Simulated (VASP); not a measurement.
# Na3MoO3F3 (R3) in VASP: single point with PBE

Aim: the single point of Na3MoO3F3 with PBE.

All numbers are computed with VASP 6.6.1; they aren't measurements. Logs are shortened: lines on timing, memory, paths and dates and some standing lists are left out, and cuts for length are marked.

## 1. The cell of the first run

It takes space group R3 (No. 146, trigonal). The conventional cell has a = 5.597 Å, b = 5.597 Å, c = 14.459 Å, α = 90.00°, β = 90.00°, γ = 120.00°. Na (site symmetry 3) has 3 F at 2.33 Å and 3 O at 2.36 Å within 3.1 Å. Within 3.0 Å of Na (site symmetry 3) lie 3 F at 2.25 Å and 3 O at 2.53 Å. Na (site symmetry 3) has 3 F at 2.25 Å and 3 O at 2.40 Å within 3.0 Å. F (site symmetry 1) has 1 Mo at 2.10 Å and 3 Na at 2.25 to 2.33 Å and 2 F at 2.57 Å and 2 O at 2.67 to 2.75 Å within 2.8 Å. O (site symmetry 1) has 1 Mo at 1.75 Å and 2 Na at 2.36 to 2.40 Å within 2.4 Å. Within 2.3 Å of Mo (site symmetry 3) lie 3 O at 1.75 Å and 3 F at 2.10 Å.

## 2. Single point, PBE

INCAR reads:

```
SYSTEM = Na3MoO3F3
PREC = Accurate
ENCUT = 520
EDIFF = 1E-6
ISMEAR = -1
SIGMA = 0.1
LREAL = .False.
LASPH = .True.
NELM = 100
ALGO = Fast
ISIF = 2
LWAVE = .False.
LCHARG = .False.
GGA = PE
NBANDS = 48
```

KPOINTS reads:

```
regular mesh
0
Gamma
  6 6 6
  0 0 0
```

POSCAR reads:

```
Na3MoO3F3
1.0
    0.0000000000     -3.1944470000      4.5956170000
    2.6991880000     -1.7084720000     -4.5956170000
    5.8025190000      0.0000000000      0.0000000000
Na F O Mo
3 3 3 1
Direct
    0.2275000000      0.4550000000      0.3175000000
    0.7349000000      0.4698000000      0.7953000000
    0.5100000000      0.0200000000      0.4700000000
    0.8246000000      0.9566000000      0.6908000000
    0.3526000000      0.1772000000      0.6908000000
    0.1320000000      0.4846000000      0.6908000000
    0.2542000000      0.1548000000      0.1533000000
    0.6919000000      0.9461000000      0.1533000000
    0.9006000000      0.5925000000      0.1533000000
    0.0000000000      0.0000000000      0.0000000000
```

Potentials or basis: VASP PAW PBE potentials, release 64 (Na_pv, F, O, Mo_sv).

Command:

```
cat potpaw_PBE.64/Na_pv/POTCAR potpaw_PBE.64/F/POTCAR potpaw_PBE.64/O/POTCAR potpaw_PBE.64/Mo_sv/POTCAR > POTCAR
mpirun -np 1 vasp_std > vasp.out
```

OUTCAR:

```text
SYSTEM = Na3MoO3F3
   PREC = Accurate
   ENCUT = 520
   EDIFF = 1E-6
   ISMEAR = -1
   LREAL = .False.
   LASPH = .True.
   NELM = 100
   ISIF = 2
   GGA = PE

 ion  position               nearest neighbor table
   1  0.227  0.455  0.318-   5 2.33   6 2.33   4 2.33   9 2.36   7 2.36   8 2.36
   2  0.735  0.470  0.795-   6 2.25   4 2.25   5 2.25
   3  0.510  0.020  0.470-   5 2.25   4 2.25   6 2.25
   4  0.825  0.957  0.691-  10 2.10   3 2.25   2 2.25   1 2.33
   5  0.353  0.177  0.691-  10 2.10   3 2.25   2 2.25   1 2.33
   6  0.132  0.485  0.691-  10 2.10   3 2.25   2 2.25   1 2.33
   7  0.254  0.155  0.153-  10 1.75   1 2.36
   8  0.692  0.946  0.153-  10 1.75   1 2.36
   9  0.901  0.593  0.153-  10 1.75   1 2.36
  10  0.000  0.000  0.000-   8 1.75   7 1.75   9 1.75   4 2.10   5 2.10   6 2.10

  LATTYP: Found a trigonal (rhomboedric) cell.
 ALAT       =     5.8025190000
 COS(alpha) =     0.5348243818

  Lattice vectors:

 A1 = (   5.8025190000,   0.0000000000,   0.0000000000)
 A2 = (   3.1033310000,   4.9029190000,   0.0000000000)
 A3 = (   3.1033310000,   1.7084720000,   4.5956170000)

Analysis of symmetry for initial positions (statically):
=====================================================================
 Subroutine PRICEL returns:
 Original cell was already a primitive cell.

 Routine SETGRP: Setting up the symmetry group for a
 trigonal (rhombohedral) supercell.

 Subroutine GETGRP returns: Found  3 space group operations
 (whereof  3 operations were pure point group operations)
 out of a pool of 12 trial point group operations.

The static configuration has the point symmetry C_3 .

Analysis of symmetry for dynamics (positions and initial velocities):
=====================================================================
 Subroutine PRICEL returns:
 Original cell was already a primitive cell.

 Routine SETGRP: Setting up the symmetry group for a
 trigonal (rhombohedral) supercell.

 Subroutine GETGRP returns: Found  3 space group operations
 (whereof  3 operations were pure point group operations)
 out of a pool of 12 trial point group operations.

The dynamic configuration has the point symmetry C_3 .

 Subroutine INISYM returns: Found  3 space group operations
 (whereof  3 operations are pure point group operations),
 and found     1 'primitive' translations

----------------------------------------------------------------------------------------

                                     Primitive cell

  volume of cell :     130.7420

  direct lattice vectors                    reciprocal lattice vectors
     0.000000000 -3.194447000  4.595617000     0.000000000 -0.203960131  0.075824459
     2.699188000 -1.708472000 -4.595617000     0.000000000 -0.203960131 -0.141774179
     5.802519000  0.000000000  0.000000000     0.172338945  0.094877197  0.065949834

  length of vectors
     5.596801519  5.596801591  5.802519000     0.217598445  0.248394148  0.207489216

  position of ions in fractional coordinates (direct lattice)
     0.227500000  0.455000000  0.317500000
     0.734900000  0.469800000  0.795300000
     0.510000000  0.020000000  0.470000000
     0.824600000  0.956600000  0.690800000
     0.352600000  0.177200000  0.690800000
     0.132000000  0.484600000  0.690800000
     0.254200000  0.154800000  0.153300000
     0.691900000  0.946100000  0.153300000
     0.900600000  0.592500000  0.153300000
     0.000000000  0.000000000  0.000000000

  ion indices of the primitive-cell ions
   primitive index   ion index
                 1           1
                 2           2
                 3           3
                 4           4
                 5           5
                 6           6
                 7           7
                 8           8
                 9           9
                10          10

----------------------------------------------------------------------------------------

 KPOINTS: regular mesh

Automatic generation of k-mesh.
 Grid dimensions read from file:
 generate k-points for:    6    6    6

 Generating k-lattice:

  Cartesian coordinates                     Fractional coordinates (reciprocal lattice)
     0.000000000 -0.033993355  0.012637410     0.166666667 -0.000000000  0.000000000
     0.000000000 -0.033993355 -0.023629030     0.000000000  0.166666667  0.000000000
     0.028723157  0.015812866  0.010991639    -0.000000000 -0.000000000  0.166666667

  Length of vectors
     0.036266408  0.041399025  0.034581536

  Shift w.r.t. Gamma in fractional coordinates (k-lattice)
     0.000000000  0.000000000  0.000000000

 Subroutine IBZKPT returns following result:
 ===========================================

 Found     40 irreducible k-points:

 Following reciprocal coordinates:
            Coordinates               Weight
  0.000000  0.000000  0.000000      1.000000
  0.166667  0.000000  0.000000      6.000000
  0.333333  0.000000  0.000000      6.000000
  0.500000  0.000000  0.000000      3.000000
 -0.000000  0.166667  0.000000      6.000000
  0.166667  0.166667  0.000000      6.000000
[... 16 lines left out ...]
  0.166667  0.333333  0.166667      6.000000
  0.166667  0.500000 -0.166667      6.000000
 [... further k-points ...]
   k-points           NKPTS =     40   k-points in BZ     NKDIM =     40   number of bands    NBANDS=     48
   number of dos      NEDOS =    301   number of ions     NIONS =     10
   total plane-waves  NPLWV =  84672
   dimension x,y,z NGX =    42 NGY =   42 NGZ =   48
   dimension x,y,z NGXF=    84 NGYF=   84 NGZF=   96
   ions per type =               3   3   3   1
   NGX,Y,Z   is equivalent  to a cutoff of  12.48, 12.48, 13.75 a.u.
   NGXF,Y,Z  is equivalent  to a cutoff of  24.95, 24.95, 27.50 a.u.
 SYSTEM =  Na3MoO3F3
   PREC   = accura    normal or accurate (medium, high low for compatibility)
   ISTART =      0    job   : 0-new  1-cont  2-samecut
   ICHARG =      2    charge: 1-file 2-atom 10-const
   ISPIN  =      1    spin polarized calculation?
   LNONCOLLINEAR =      F non collinear calculations
   LSORBIT =      F    spin-orbit coupling
   LASPH  =      T    aspherical Exc in radial PAW
   ENCUT  =  520.0 eV  38.22 Ry    6.18 a.u.  10.41 10.41 10.79*2*pi/ulx,y,z
   NELM   =    100;   NELMIN=  2; NELMDL= -5     # of ELM steps
   EDIFF  = 0.1E-05   stopping-criterion for ELM
   LREAL  =      F    real-space projection
   EDIFFG = 0.1E-04   stopping-criterion for IOM
   NSW    =      0    number of steps for IOM
   IBRION =     -1    ionic relax: 0-MD 1-quasi-New 2-CG
   NFREE  =      0    steps in history (QN), initial steepest desc. (CG)
   ISIF   =      2    stress and relaxation
   ISYM   =      2    0-nonsym 1-usesym 2-fastsym
   POTIM  = 0.5000    time-step for ionic-motion
   TEBEG  =    0.0;   TEEND  =   0.0 temperature during run
   PSTRESS=    0.0 pullay stress
   NELECT =      74.0000    total number of electrons
   NUPDOWN=      -1.0000    fix difference up-down
   EMIN   =  10.00;   EMAX   =-10.00  energy-range for DOS
   EFERMI =   0.00;   METHOD = LEGACY
   ISMEAR =    -1;   SIGMA  =   0.10  broadening in eV -4-tet -1-fermi 0-gaus
   EFERMI_NEDOS =   21; number of points for ismear=-14 and -15
   IALGO  =     68    algorithm
   IMIX   =      4    mixing-type and parameters
     AMIX     =   0.40;   BMIX     =  1.00
     AMIX_MAG =   1.60;   BMIX_MAG =  1.00
  volume/ion in A,a.u.               =      13.07        88.23
  Fermi-wavevector in a.u.,A,eV,Ry     =   1.354192  2.559053 24.950867  1.833837
  Thomas-Fermi vector in A             =   2.481385
   LORBIT       =      0    0 simple, 1 ext, 2 COOP (PROOUT), +10 PAW based schemes
   GGA     = PE    functional components
   LHFCALC =     F    Hartree Fock is set to
   AEXX    =    0.0000 exact exchange contribution
   IVDW    =     0    specifies the selected vdW correction
   LEPSILON=     F    determine dielectric tensor
   LRPA    =     F    only Hartree local field effects (RPA)
 non-spin polarized calculation
 RMM-DIIS sequential band-by-band and
  energy-cutoff  :      520.00
  volume of cell :      130.74
 maximum number of plane-waves:      3540
 NGX is ok and might be reduce to    42
   NGX = 21   NGY = 21   NGZ = 21

 number of electron      73.9999989 magnetization

 Free energy of the ion-electron system (eV)
  ---------------------------------------------------
  ext. energy  EPLUGINS =         0.00000000
  ---------------------------------------------------
  free energy    TOTEN  =       -59.61606537 eV

  energy without entropy =      -59.61606537  energy(sigma->0) =      -59.61606537

 E-fermi :   1.9830     XC(G=0):  -9.3427

 val. band max:       -0.1230146766   @ k =   0.3333   0.3333   0.1667
 cond. band min:       3.9023701995   @ k =   0.0000   0.0000   0.5000
 fundamental gap:      4.0253848761
 Fermi energy:         1.9830438602

 k-point     1 :       0.0000    0.0000    0.0000
  band No.  band energies     occupation
      1     -60.6941      2.00000
      2     -35.0066      2.00000
      3     -35.0065      2.00000
      4     -34.8646      2.00000
      5     -21.1672      2.00000
      6     -20.9840      2.00000
[... 40 lines left out ...]
     47      12.3790      0.00000
     48      12.8633      0.00000

 k-point     2 :       0.1667    0.0000    0.0000
  band No.  band energies     occupation
      1     -60.6941      2.00000
      2     -35.0066      2.00000
      3     -35.0066      2.00000
      4     -34.8646      2.00000
      5     -21.1937      2.00000
      6     -20.9854      2.00000
[... 40 lines left out ...]
     47      12.2251      0.00000
     48      12.6720      0.00000

 k-point     3 :       0.3333    0.0000    0.0000
  band No.  band energies     occupation
      1     -60.6941      2.00000
      2     -35.0068      2.00000
      3     -35.0066      2.00000
      4     -34.8647      2.00000
      5     -21.2335      2.00000
      6     -20.9886      2.00000
[... 1060 lines left out ...]
     47      11.5478      0.00000
     48      12.7004      0.00000

 k-point    24 :       0.1667    0.5000   -0.1667
  band No.  band energies     occupation
      1     -60.6941      2.00000
      2     -35.0069      2.00000
      3     -35.0067      2.00000
      4     -34.8647      2.00000
      5     -21.2475      2.00000
      6     -20.9871      2.00000
[... 40 lines left out ...]
     47      11.8773      0.00000
     48      12.3859      0.00000

 [... further k-points ...]

------------------------ aborting loop because EDIFF is reached ----------------------------------------

  FORCE on cell =-STRESS in cart. coord.  units (eV):
  Direction    XX          YY          ZZ          XY          YZ          ZX
  --------------------------------------------------------------------------------------
  -------------------------------------------------------------------------------------
  Total        3.5273158      3.6232980      3.6448610     -0.0758144     -0.0290108     -0.0526990
  in kB       43.2254785     44.4016916     44.6659353     -0.9290678     -0.3555127     -0.6457997
  external PRESSURE =      44.0977018 kB  Pullay stress =       0.0000000 kB

 VOLUME and BASIS-vectors are now :
 -----------------------------------------------------------------------------
  energy-cutoff  :      520.00
  volume of cell :      130.74
      direct lattice vectors                 reciprocal lattice vectors
     0.000000000 -3.194447000  4.595617000     0.000000000 -0.203960131  0.075824459
     2.699188000 -1.708472000 -4.595617000     0.000000000 -0.203960131 -0.141774179
     5.802519000  0.000000000  0.000000000     0.172338945  0.094877197  0.065949834

 POSITION                                       TOTAL-FORCE (eV/Angst)
 -----------------------------------------------------------------------------------
      3.07043     -1.50409     -1.04550        -0.087127     -0.047966     -0.033341
      5.88282     -3.15024      1.21830         0.097635      0.053751      0.037363
      2.78117     -1.66334      2.25185        -0.025141     -0.013841     -0.009621
      6.59042     -4.26847     -0.60662        -0.324474      0.161098     -0.108893
      4.48668     -1.42910      0.80607        -0.212347     -0.249603      0.188946
      5.31641     -1.24959     -1.62041        -0.037415     -0.227628     -0.299799
      1.30736     -1.07650      0.45680         0.366586     -0.275276      0.077263
      3.44323     -3.82662     -1.16821         0.176201      0.322321     -0.284946
      2.48880     -3.88919      1.41591        -0.036539      0.231658      0.401411
      0.00000      0.00000      0.00000         0.082621      0.045485      0.031617
 -----------------------------------------------------------------------------------
    total drift:                               -0.000837     -0.000445     -0.000367

  FREE ENERGIE OF THE ION-ELECTRON SYSTEM (eV)
  ---------------------------------------------------
  free  energy   TOTEN  =       -59.6160653720 eV

  energy  without entropy=      -59.6160653667  energy(sigma->0) =      -59.61606537
```

Run time: 5.6 min. Hardware: 1 thread of Intel Xeon Platinum 8259CL at 2.50GHz (Skylake/Cascade Lake), shared host; peak memory 0.41 GiB.

Results:

```
Free energy            : -59.6161 eV
Pressure               : 4.4 GPa
Largest force          : 0.465 eV/Å
Band gap on the k mesh : 4.03 eV (least direct gap 4.22 eV)
```

Forces in eV/Å, atoms in the order of the input:
```
Na  -0.087 -0.048 -0.033
Na   0.098  0.054  0.037
Na  -0.025 -0.014 -0.010
F   -0.324  0.161 -0.109
F   -0.212 -0.250  0.189
F   -0.037 -0.228 -0.300
O    0.367 -0.275  0.077
O    0.176  0.322 -0.285
O   -0.037  0.232  0.401
Mo   0.083  0.045  0.032
```

Stress tensor (GPa, compression positive):
```
 4.32 -0.09 -0.06
-0.09  4.44 -0.04
-0.06 -0.04  4.47
```

Caveat: the cell stands under pressure.
